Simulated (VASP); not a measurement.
# Born charge of WS2 (Tungstenite) from moved atoms, part 2 of 3

How much charge moves with an atom of WS2 (Tungstenite)? The cell has space group P6_3/mmc. The start is a cell from a database of measured crystal structures.

VASP 6.6.1, plane waves and PAW; the level of theory is named at each step.

So far. Step 2 (Relaxation): At LDA, with these data sets, the largest force is down to 0.0048 eV/Å. Step 3 (Ground state): The cell has a gap of 1.11 eV on this mesh and a pressure of +3.0 GPa, which holds the misfit of the given cell and coordinates with this functional, and any error of cutoff, mesh and data sets. Spin-orbit coupling is left out, which can shift or reorder these edges. Forces of up to 0.34 eV/Å remain in these settings.

The database entry behind the starting cell differs from later determinations by our own check (an axis about 1.4 % long against later determinations), so it need not match the best structure at ambient conditions.

### 4. Linear response

Level of this step: PBE, no spin polarisation; plane waves and PAW (W, S) (VASP).

Perturbation theory (LEPSILON) gives the dielectric tensor with local fields, and the Born charges.

Input file INCAR:

```
SYSTEM = WS2
PREC = Accurate
ENCUT = 400
EDIFF = 1E-08
NELM = 100
ISMEAR = 0
SIGMA = 0.01
LREAL = .FALSE.
ALGO = Normal
GGA = PE
NBANDS = 24
LASPH = .TRUE.
LWAVE = .FALSE.
LCHARG = .FALSE.
KPAR = 2
LEPSILON = .TRUE.
```

Input file POSCAR:

```
WS2
1.0
    3.1800000000      0.0000000000      0.0000000000
   -1.5900000000      2.7539607840      0.0000000000
    0.0000000000      0.0000000000     12.5000000000
W S
2 4
Direct
    0.3333333333      0.6666666667      0.2500000000
    0.6666666667      0.3333333333      0.7500000000
    0.3333333333      0.6666666667      0.6260344509
    0.6666666667      0.3333333333      0.1260344509
    0.3333333333      0.6666666667      0.8739655491
    0.6666666667      0.3333333333      0.3739655491
```

Input file KPOINTS:

```
Automatic mesh
0
Gamma
15 15 4
0 0 0
```

PAW data sets: W and S (PBE family, release 64).

On the command line:

```console
$ mpirun -np 2 vasp_std
```

The program printed:

```text
[... set-up lines as in an earlier step ...]
 entering main loop
       N       E                     dE             d eps       ncg     rms          rms(c)
DAV:   1     0.159884329435E+03    0.15988E+03   -0.14057E+04  3888   0.108E+03
DAV:   2    -0.378618321252E+02   -0.19775E+03   -0.19090E+03  5336   0.253E+02
DAV:   3    -0.499493878681E+02   -0.12088E+02   -0.12010E+02  5168   0.623E+01
DAV:   4    -0.502298162487E+02   -0.28043E+00   -0.27979E+00  5368   0.104E+01
[...]
DAV:  16    -0.473669154337E+02   -0.86647E-07   -0.77203E-08  5208   0.144E-03    0.143E-03
DAV:  17    -0.473669153772E+02    0.56576E-07   -0.70914E-08  4728   0.151E-03    0.311E-04
DAV:  18    -0.473669153778E+02   -0.61755E-09   -0.44106E-09  3328   0.463E-04
   1 F= -.47366915E+02 E0= -.47366915E+02  d E =-.253251E-15
 Linear response reoptimize wavefunctions to high precision
DAV:   1    -0.473669153815E+02   -0.37144E-08   -0.63267E-10  3608   0.168E-04
DAV:   2    -0.473669153815E+02    0.17735E-10   -0.11279E-10  3048   0.680E-05
 Linear response G [H, r] |phi>, progress :
  Direction:   1
       N       E                     dE             d eps       ncg     rms
RMM:   1    -0.192661254017E+03   -0.19266E+03   -0.19737E+02 10203   0.961E+01
RMM:   2    -0.151636860914E+03    0.41024E+02   -0.21762E+01  6319   0.276E+01
RMM:   3    -0.152120114924E+03   -0.48325E+00   -0.14369E+00  6837   0.444E+00
RMM:   4    -0.152156415144E+03   -0.36300E-01   -0.60328E-02  7007   0.923E-01
[...]
RMM:  11    -0.152158575124E+03    0.74437E-06   -0.51696E-06  6430   0.577E-03
RMM:  12    -0.152158576148E+03   -0.10246E-05    0.63246E-06  5660   0.570E-03
RMM:  13    -0.152158575782E+03    0.36625E-06   -0.31313E-05  5483   0.568E-03
 Linear response G [H, r] |phi>, progress :
  Direction:   2
       N       E                     dE             d eps       ncg     rms
RMM:   1    -0.197040621728E+03   -0.19704E+03   -0.33235E+02 10076   0.939E+01
RMM:   2    -0.160860277236E+03    0.36180E+02   -0.17863E+01  6491   0.258E+01
RMM:   3    -0.161321336189E+03   -0.46106E+00   -0.13325E+00  6843   0.405E+00
RMM:   4    -0.161353460244E+03   -0.32124E-01   -0.48921E-02  7006   0.872E-01
[...]
RMM:  11    -0.161355227776E+03   -0.12523E-05   -0.18744E-05  6319   0.578E-03
RMM:  12    -0.161355229625E+03   -0.18493E-05    0.31696E-05  5680   0.572E-03
RMM:  13    -0.161355229819E+03   -0.19417E-06    0.35716E-05  5511   0.570E-03
 Linear response G [H, r] |phi>, progress :
  Direction:   3
       N       E                     dE             d eps       ncg     rms
RMM:   1    -0.194291858212E+03   -0.19429E+03   -0.16081E+02  9811   0.963E+01
RMM:   2    -0.157811923856E+03    0.36480E+02   -0.24649E+01  6138   0.264E+01
RMM:   3    -0.158595683990E+03   -0.78376E+00   -0.19904E+00  6683   0.459E+00
[...]
RMM:   4    -0.229658370604E+01   -0.14886E-03   -0.24219E-04  7005   0.446E-02
[...]
RMM:  10    -0.229659318449E+01   -0.10776E-07   -0.23032E-06  4442   0.886E-04
RMM:  11    -0.229659318497E+01   -0.47600E-09   -0.69855E-06  4294   0.880E-04
RMM:  12    -0.229659319398E+01   -0.90089E-08   -0.29726E-06  4207   0.877E-04
 change of polarisation eV/A/(eV/A) component  3 :    -0.005     0.023     4.593
 dielectric tensor                  component  3 :    -0.009     0.039     8.593
 Linear response to external field, progress :
  Direction:   1
       N       E                     dE             d eps       ncg     rms          rms(c)
RMM:   1    -0.389415275356E+01   -0.38942E+01   -0.23745E+01 17920   0.840E+00
RMM:   2    -0.402283978511E+01   -0.12869E+00   -0.15385E-01 14904   0.158E+00    0.380E+00
RMM:   3    -0.389874388051E+01    0.12410E+00   -0.15232E-01 16130   0.176E+00    0.212E+00
RMM:   4    -0.404690058996E+01   -0.14816E+00   -0.12920E-01 16217   0.165E+00    0.449E-01
[...]
RMM:  11    -0.409011708179E+01   -0.87072E-05   -0.15254E-05 17536   0.107E-03    0.692E-05
RMM:  12    -0.409011676974E+01    0.31204E-06   -0.15872E-05 16442   0.800E-04    0.164E-05
RMM:  13    -0.409011686748E+01   -0.97734E-07   -0.16649E-05 11772   0.723E-04    0.947E-06
 change of polarisation eV/A/(eV/A) component  1 :     7.662    -0.182    -0.010
 dielectric tensor                  component  1 :    13.665    -0.301    -0.016
 Linear response to external field, progress :
  Direction:   2
       N       E                     dE             d eps       ncg     rms          rms(c)
RMM:   1    -0.389690135777E+01   -0.38969E+01   -0.23772E+01 17939   0.840E+00
RMM:   2    -0.402298743166E+01   -0.12609E+00   -0.15172E-01 14838   0.157E+00    0.380E+00
RMM:   3    -0.389876471159E+01    0.12422E+00   -0.15196E-01 16081   0.176E+00    0.212E+00
RMM:   4    -0.404689320879E+01   -0.14813E+00   -0.12949E-01 16136   0.165E+00    0.449E-01
[...]
RMM:  12    -0.409011341253E+01    0.23663E-06   -0.17795E-05 16636   0.848E-04    0.212E-05
RMM:  13    -0.409011333047E+01    0.82060E-07   -0.17120E-05 12560   0.742E-04    0.118E-05
RMM:  14    -0.409011335117E+01   -0.20699E-07   -0.17298E-05  9979   0.725E-04    0.371E-06
 change of polarisation eV/A/(eV/A) component  2 :    -0.173     7.662     0.004
 dielectric tensor                  component  2 :    -0.287    13.665     0.006
 Linear response to external field, progress :
  Direction:   3
       N       E                     dE             d eps       ncg     rms          rms(c)
RMM:   1    -0.217356722974E+01   -0.21736E+01   -0.96831E+00  7592   0.762E+00
RMM:   2    -0.229374376591E+01   -0.12018E+00   -0.75711E-02  6129   0.139E+00    0.450E+00
RMM:   3    -0.148760106116E+01    0.80614E+00   -0.39288E+00  6285   0.525E+00    0.169E+00
RMM:   4    -0.142405060090E+01    0.63550E-01   -0.45979E-01  6997   0.182E+00    0.903E-01
[...]
RMM:  21    -0.146452104747E+01    0.64232E-09   -0.50196E-06  3653   0.510E-04    0.255E-05
RMM:  22    -0.146452104678E+01    0.69739E-09   -0.36936E-06  3557   0.510E-04    0.234E-05
RMM:  23    -0.146452104464E+01    0.21319E-08   -0.45771E-06  3484   0.509E-04    0.242E-05
 change of polarisation eV/A/(eV/A) component  3 :    -0.003     0.026     2.733
 dielectric tensor                  component  3 :    -0.005     0.043     5.518
 Born effective charges drift removed
```

Wall time 26 min (2 MPI ranks of AMD EPYC 7R43, shared host); peak memory 1.6 GiB.

The run ended by itself, with its OUTCAR whole, just as its time limit came; it was counted as cut off, so this step lists no values.

### 5. Berry phase, displacement (A) -0.04

This step: PBE, no spin polarisation, displaced atoms; plane waves and PAW (W, S) (VASP 6.6.1).

One atom is moved along a line, and LCALCPOL gives the Berry-phase dipole at each place.

INCAR: that of step 4 with these lines changed.

```diff
@@ -15,2 +15,3 @@
 KPAR = 2
-LEPSILON = .TRUE.
+LCALCPOL = .TRUE.
+DIPOL = 0.125 0.125 0.125
```

POSCAR: that of step 4 with these lines changed.

```diff
@@ -8,3 +8,3 @@
 Direct
-    0.3333333333      0.6666666667      0.2500000000
+    0.3207547169      0.6666666667      0.2500000000
     0.6666666667      0.3333333333      0.7500000000
```

KPOINTS is that of step 4.

On the command line:

```console
$ mpirun -np 2 vasp_std
```

The program printed:

```text
[... set-up lines as in an earlier step ...]
 entering main loop
       N       E                     dE             d eps       ncg     rms          rms(c)
DAV:   1     0.161708304698E+03    0.16171E+03   -0.14052E+04 16272   0.108E+03
DAV:   2    -0.377693441259E+02   -0.19948E+03   -0.19200E+03 22616   0.254E+02
DAV:   3    -0.499563410187E+02   -0.12187E+02   -0.12101E+02 21744   0.631E+01
DAV:   4    -0.502120274476E+02   -0.25569E+00   -0.25518E+00 22080   0.102E+01
DAV:   5    -0.502184952278E+02   -0.64678E-02   -0.64632E-02 21912   0.144E+00    0.400E+01
DAV:   6    -0.477494892067E+02    0.24690E+01   -0.11408E+01 23856   0.166E+01    0.182E+01
DAV:   7    -0.474641919726E+02    0.28530E+00   -0.31704E+00 21576   0.102E+01    0.905E+00
DAV:   8    -0.473553577147E+02    0.10883E+00   -0.40356E-01 22488   0.399E+00    0.133E+00
DAV:   9    -0.473503443474E+02    0.50134E-02   -0.57500E-02 22472   0.132E+00    0.522E-01
DAV:  10    -0.473491443164E+02    0.12000E-02   -0.14028E-02 23080   0.674E-01    0.358E-01
DAV:  11    -0.473491651172E+02   -0.20801E-04   -0.16427E-03 22568   0.247E-01    0.117E-01
DAV:  12    -0.473491885304E+02   -0.23413E-04   -0.40672E-04 22568   0.125E-01    0.505E-02
DAV:  13    -0.473491960753E+02   -0.75449E-05   -0.30737E-05 22624   0.316E-02    0.205E-02
DAV:  14    -0.473491958160E+02    0.25929E-06   -0.13948E-06 20664   0.691E-03    0.463E-03
DAV:  15    -0.473491959252E+02   -0.10913E-06   -0.34475E-07 20928   0.359E-03    0.234E-03
DAV:  16    -0.473491961137E+02   -0.18852E-06   -0.10141E-07 23456   0.160E-03    0.154E-03
DAV:  17    -0.473491960834E+02    0.30264E-07   -0.77836E-08 19744   0.157E-03    0.918E-04
DAV:  18    -0.473491960690E+02    0.14477E-07   -0.44018E-09 13976   0.440E-04    0.165E-04
DAV:  19    -0.473491960664E+02    0.25475E-08   -0.59545E-10 12392   0.162E-04
 p_tot=( -0.713E+01 -0.124E+02 -0.563E+02 )
   1 F= -.47349196E+02 E0= -.47349196E+02  d E =-.165812E-28
```

The job ended after 11 min (2 MPI ranks; peak memory 1.4 GiB).

OUTCAR, selected parts (step 5):

```text
 Subroutine GETGRP returns: Found  2 space group operations
 (whereof  1 operations were pure point group operations)

The static configuration has the point symmetry C_1 .
 The point group associated with its full space group is C_1h.

 Found    339 irreducible k-points:

   k-points           NKPTS =    339   k-points in BZ     NKDIM =    339   number of bands    NBANDS=     24

   NELECT =      36.0000    total number of electrons

 E-fermi :   6.1531

 k-point     1 :       0.0000    0.0000    0.0000
  band No.  band energies     occupation
    ...
     14       3.7349      2.00000
     15       3.9286      2.00000
     16       4.5147      2.00000
     17       5.0135      2.00000
     18       6.0794      2.00000
     19       8.1043      0.00000
     20       8.3263      0.00000
     21       8.3265      0.00000
     22       8.3860      0.00000
     23       8.4869      0.00000
    ...

 k-point     2 :       0.0667   -0.0000    0.0000
  band No.  band energies     occupation
    ...
     14       3.7092      2.00000
     15       3.8190      2.00000
     16       4.6416      2.00000
     17       5.0120      2.00000
     18       5.9324      2.00000
     19       8.2306      0.00000
     20       8.2694      0.00000
     21       8.2901      0.00000
     22       8.3978      0.00000
     23       8.4170      0.00000
    ...

            Ionic dipole moment: p[ion]=(    -7.39500   -12.39282   -56.25000 ) |e| Angst

 Total electronic dipole moment: p[elc]=(     0.26302     0.00006    -0.00000 ) |e| Angst

  Total        1.2939114      1.2983620      3.6425507      0.3109891      0.0000000      0.0000000
  in kB       18.9373951     19.0025330     53.3115493      4.5515662      0.0000000      0.0000000
  external PRESSURE =      30.4171591 kB  Pullay stress =       0.0000000 kB

 POSITION                                       TOTAL-FORCE (eV/Angst)
 -----------------------------------------------------------------------------------
     -0.04000      1.83597      3.12500         0.885566      0.009322      0.000000
      1.59000      0.91799      9.37500        -0.000965      0.000019      0.000000
     -0.00000      1.83597      7.82543        -0.001224     -0.000039     -0.344428
      1.59000      0.91799      1.57543        -0.441076     -0.004632     -0.365776
     -0.00000      1.83597     10.92457        -0.001224     -0.000039      0.344428
      1.59000      0.91799      4.67457        -0.441076     -0.004632      0.365776
 -----------------------------------------------------------------------------------
    total drift:                                0.000027      0.000010      0.000000

  FREE ENERGIE OF THE ION-ELECTRON SYSTEM (eV)
  ---------------------------------------------------
  free  energy   TOTEN  =       -47.3491960664 eV

  energy  without entropy=      -47.3491960664  energy(sigma->0) =      -47.34919607

[... 4 parts as in an earlier step ...]

[... 7 further parts left out ...]
```

Numbers from this step:

| Property | Result |
| --- | --- |
| free energy (TOTEN) | -47.35 eV |
| Fermi energy | 6.153 eV |
| pressure | 3.042 GPa |
| dipole ionic | -7.395, -12.39, -56.25 e·Å |
| dipole electronic | 0.2630, 6.00e-5, 0 e·Å |
| polarization branch | -104.4, -181.4, -823.3 uC/cm², modulo the quantum |
| gap on the k-mesh | 1.091 eV |
| least direct gap on the k-mesh | 1.702 eV |

At -0.04 Å the ionic and electronic dipoles along x are -7.395 and 0.263 e Å.

### 6. Berry phase, displacement (A) -0.02

The next place on the path.

INCAR is that of step 5.

POSCAR: that of step 5 with these lines changed.

```diff
@@ -8,3 +8,3 @@
 Direct
-    0.3207547169      0.6666666667      0.2500000000
+    0.3270440251      0.6666666667      0.2500000000
     0.6666666667      0.3333333333      0.7500000000
```

KPOINTS is that of step 5.

On the command line:

```console
$ mpirun -np 2 vasp_std
```

The program printed:

```text
[... set-up lines as in an earlier step ...]
 entering main loop
       N       E                     dE             d eps       ncg     rms          rms(c)
DAV:   1     0.161698622411E+03    0.16170E+03   -0.14052E+04 16272   0.108E+03
DAV:   2    -0.378385652096E+02   -0.19954E+03   -0.19209E+03 22640   0.254E+02
DAV:   3    -0.499685303092E+02   -0.12130E+02   -0.12046E+02 21712   0.629E+01
DAV:   4    -0.502253016225E+02   -0.25677E+00   -0.25627E+00 22184   0.101E+01
[...]
DAV:  16    -0.473624839268E+02   -0.12824E-06   -0.89565E-08 22688   0.149E-03    0.155E-03
DAV:  17    -0.473624838778E+02    0.48988E-07   -0.75552E-08 19568   0.155E-03    0.696E-04
DAV:  18    -0.473624838707E+02    0.71282E-08   -0.47355E-09 13904   0.458E-04
 p_tot=( -0.714E+01 -0.124E+02 -0.563E+02 )
   1 F= -.47362484E+02 E0= -.47362484E+02  d E =-.884121E-50
```

The job ended after 10 min (2 MPI ranks; peak memory 1.3 GiB; 20 min of CPU time).

From OUTCAR (step 6):

```text
  Total        1.2741122      1.2752364      3.5932321      0.1552541      0.0000000      0.0000000
  in kB       18.6476190     18.6640720     52.5897329      2.2722639      0.0000000      0.0000000
  external PRESSURE =      29.9671413 kB  Pullay stress =       0.0000000 kB

 POSITION                                       TOTAL-FORCE (eV/Angst)
 -----------------------------------------------------------------------------------
     -0.02000      1.83597      3.12500         0.443132      0.002332      0.000000
      1.59000      0.91799      9.37500        -0.000478      0.000004      0.000000
     -0.00000      1.83597      7.82543        -0.000607     -0.000010     -0.344376
      1.59000      0.91799      1.57543        -0.220720     -0.001157     -0.349714
     -0.00000      1.83597     10.92457        -0.000607     -0.000010      0.344376
      1.59000      0.91799      4.67457        -0.220720     -0.001157      0.349714
 -----------------------------------------------------------------------------------
    total drift:                               -0.000017      0.000007      0.000000

  FREE ENERGIE OF THE ION-ELECTRON SYSTEM (eV)
  ---------------------------------------------------
  free  energy   TOTEN  =       -47.3624838707 eV

  energy  without entropy=      -47.3624838707  energy(sigma->0) =      -47.36248387

[... 2 parts as in an earlier step ...]

[... 1 further part left out ...]
[key lines of the parts left out:]
E-fermi :   6.1821
```

At -0.02 Å the ionic and electronic dipoles along x are -7.275 and 0.131 e Å.

### 7. Berry phase, displacement (A) 0

This step: PBE, no spin polarisation; plane waves and PAW (W, S) (VASP 6.6.1).

The next place on the path.

INCAR is that of step 6.

POSCAR: that of step 6 with these lines changed.

```diff
@@ -8,3 +8,3 @@
 Direct
-    0.3270440251      0.6666666667      0.2500000000
+    0.3333333333      0.6666666667      0.2500000000
     0.6666666667      0.3333333333      0.7500000000
```

KPOINTS is that of step 6.

On the command line:

```console
$ mpirun -np 2 vasp_std
```

The program printed:

```text
[... set-up lines as in an earlier step ...]
 entering main loop
       N       E                     dE             d eps       ncg     rms          rms(c)
[... 18 cycles as in an earlier step ...]
 p_tot=( -0.716E+01 -0.124E+02 -0.562E+02 )
   1 F= -.47366915E+02 E0= -.47366915E+02  d E =-.253251E-15
```

Elapsed: 4.7 min, on 2 MPI ranks; peak memory 0.74 GiB; 9.4 min of CPU time.

OUTCAR, selected parts (step 7):

```text
  Total        1.2675637      1.2675637      3.5768488      0.0000000     -0.0000000      0.0000000
  in kB       18.5517757     18.5517757     52.3499506      0.0000000     -0.0000000      0.0000000
  external PRESSURE =      29.8178340 kB  Pullay stress =       0.0000000 kB

 POSITION                                       TOTAL-FORCE (eV/Angst)
 -----------------------------------------------------------------------------------
     -0.00000      1.83597      3.12500         0.000000      0.000000     -0.000000
      1.59000      0.91799      9.37500         0.000000      0.000000     -0.000000
     -0.00000      1.83597      7.82543        -0.000000      0.000000     -0.344365
      1.59000      0.91799      1.57543         0.000000      0.000000     -0.344365
     -0.00000      1.83597     10.92457        -0.000000      0.000000      0.344365
      1.59000      0.91799      4.67457         0.000000     -0.000000      0.344365
 -----------------------------------------------------------------------------------
    total drift:                               -0.000000      0.000000     -0.000000

  FREE ENERGIE OF THE ION-ELECTRON SYSTEM (eV)
  ---------------------------------------------------
  free  energy   TOTEN  =       -47.3669153778 eV

  energy  without entropy=      -47.3669153778  energy(sigma->0) =      -47.36691538

[... 1 part as in an earlier step ...]

[... 2 further parts left out ...]
[key lines of the parts left out:]
E-fermi :   6.1298
```

At the undisplaced site the ionic and electronic dipoles along x are -7.155 and -0.000 e Å.

### 8. Berry phase, displacement (A) 0.02

This step: PBE, no spin polarisation, displaced atoms; plane waves and PAW (W, S) (VASP 6.6.1).

The next place on the path.

INCAR is that of step 7.

POSCAR: that of step 7 with these lines changed.

```diff
@@ -8,3 +8,3 @@
 Direct
-    0.3333333333      0.6666666667      0.2500000000
+    0.3396226415      0.6666666667      0.2500000000
     0.6666666667      0.3333333333      0.7500000000
```

KPOINTS is that of step 7.

On the command line:

```console
$ mpirun -np 2 vasp_std
```

The program printed:

```text
[... set-up lines as in an earlier step ...]
 entering main loop
       N       E                     dE             d eps       ncg     rms          rms(c)
DAV:   1     0.161710127873E+03    0.16171E+03   -0.14052E+04 16272   0.108E+03
DAV:   2    -0.378635533118E+02   -0.19957E+03   -0.19219E+03 22640   0.253E+02
DAV:   3    -0.499677954950E+02   -0.12104E+02   -0.12021E+02 21688   0.629E+01
DAV:   4    -0.502251239288E+02   -0.25733E+00   -0.25680E+00 22128   0.102E+01
[...]
DAV:  17    -0.473624838881E+02    0.32280E-07   -0.79392E-08 19736   0.159E-03    0.937E-04
DAV:  18    -0.473624838732E+02    0.14874E-07   -0.46369E-09 13800   0.449E-04    0.178E-04
DAV:  19    -0.473624838707E+02    0.25061E-08   -0.58076E-10 12360   0.162E-04
 p_tot=( -0.717E+01 -0.124E+02 -0.562E+02 )
   1 F= -.47362484E+02 E0= -.47362484E+02  d E =-.904448E-46
```

The job ended after 11 min (2 MPI ranks; peak memory 1.3 GiB; 21 min of CPU time).

(Part 2 of 3 ends here.)

[Lines on the potential files, build, host, timing and source positions are cut from VASP's logs without a mark.]

[Logs are printed without paths, hosts, clocks, repeated set-up lines and the standing remarks that a program may print on its own settings, such as how far it seeks lower states.]

[Hosts, paths, dates, database ids (printed as entryN), source tags and the programs' standing remarks are cut or masked in the printed files.]
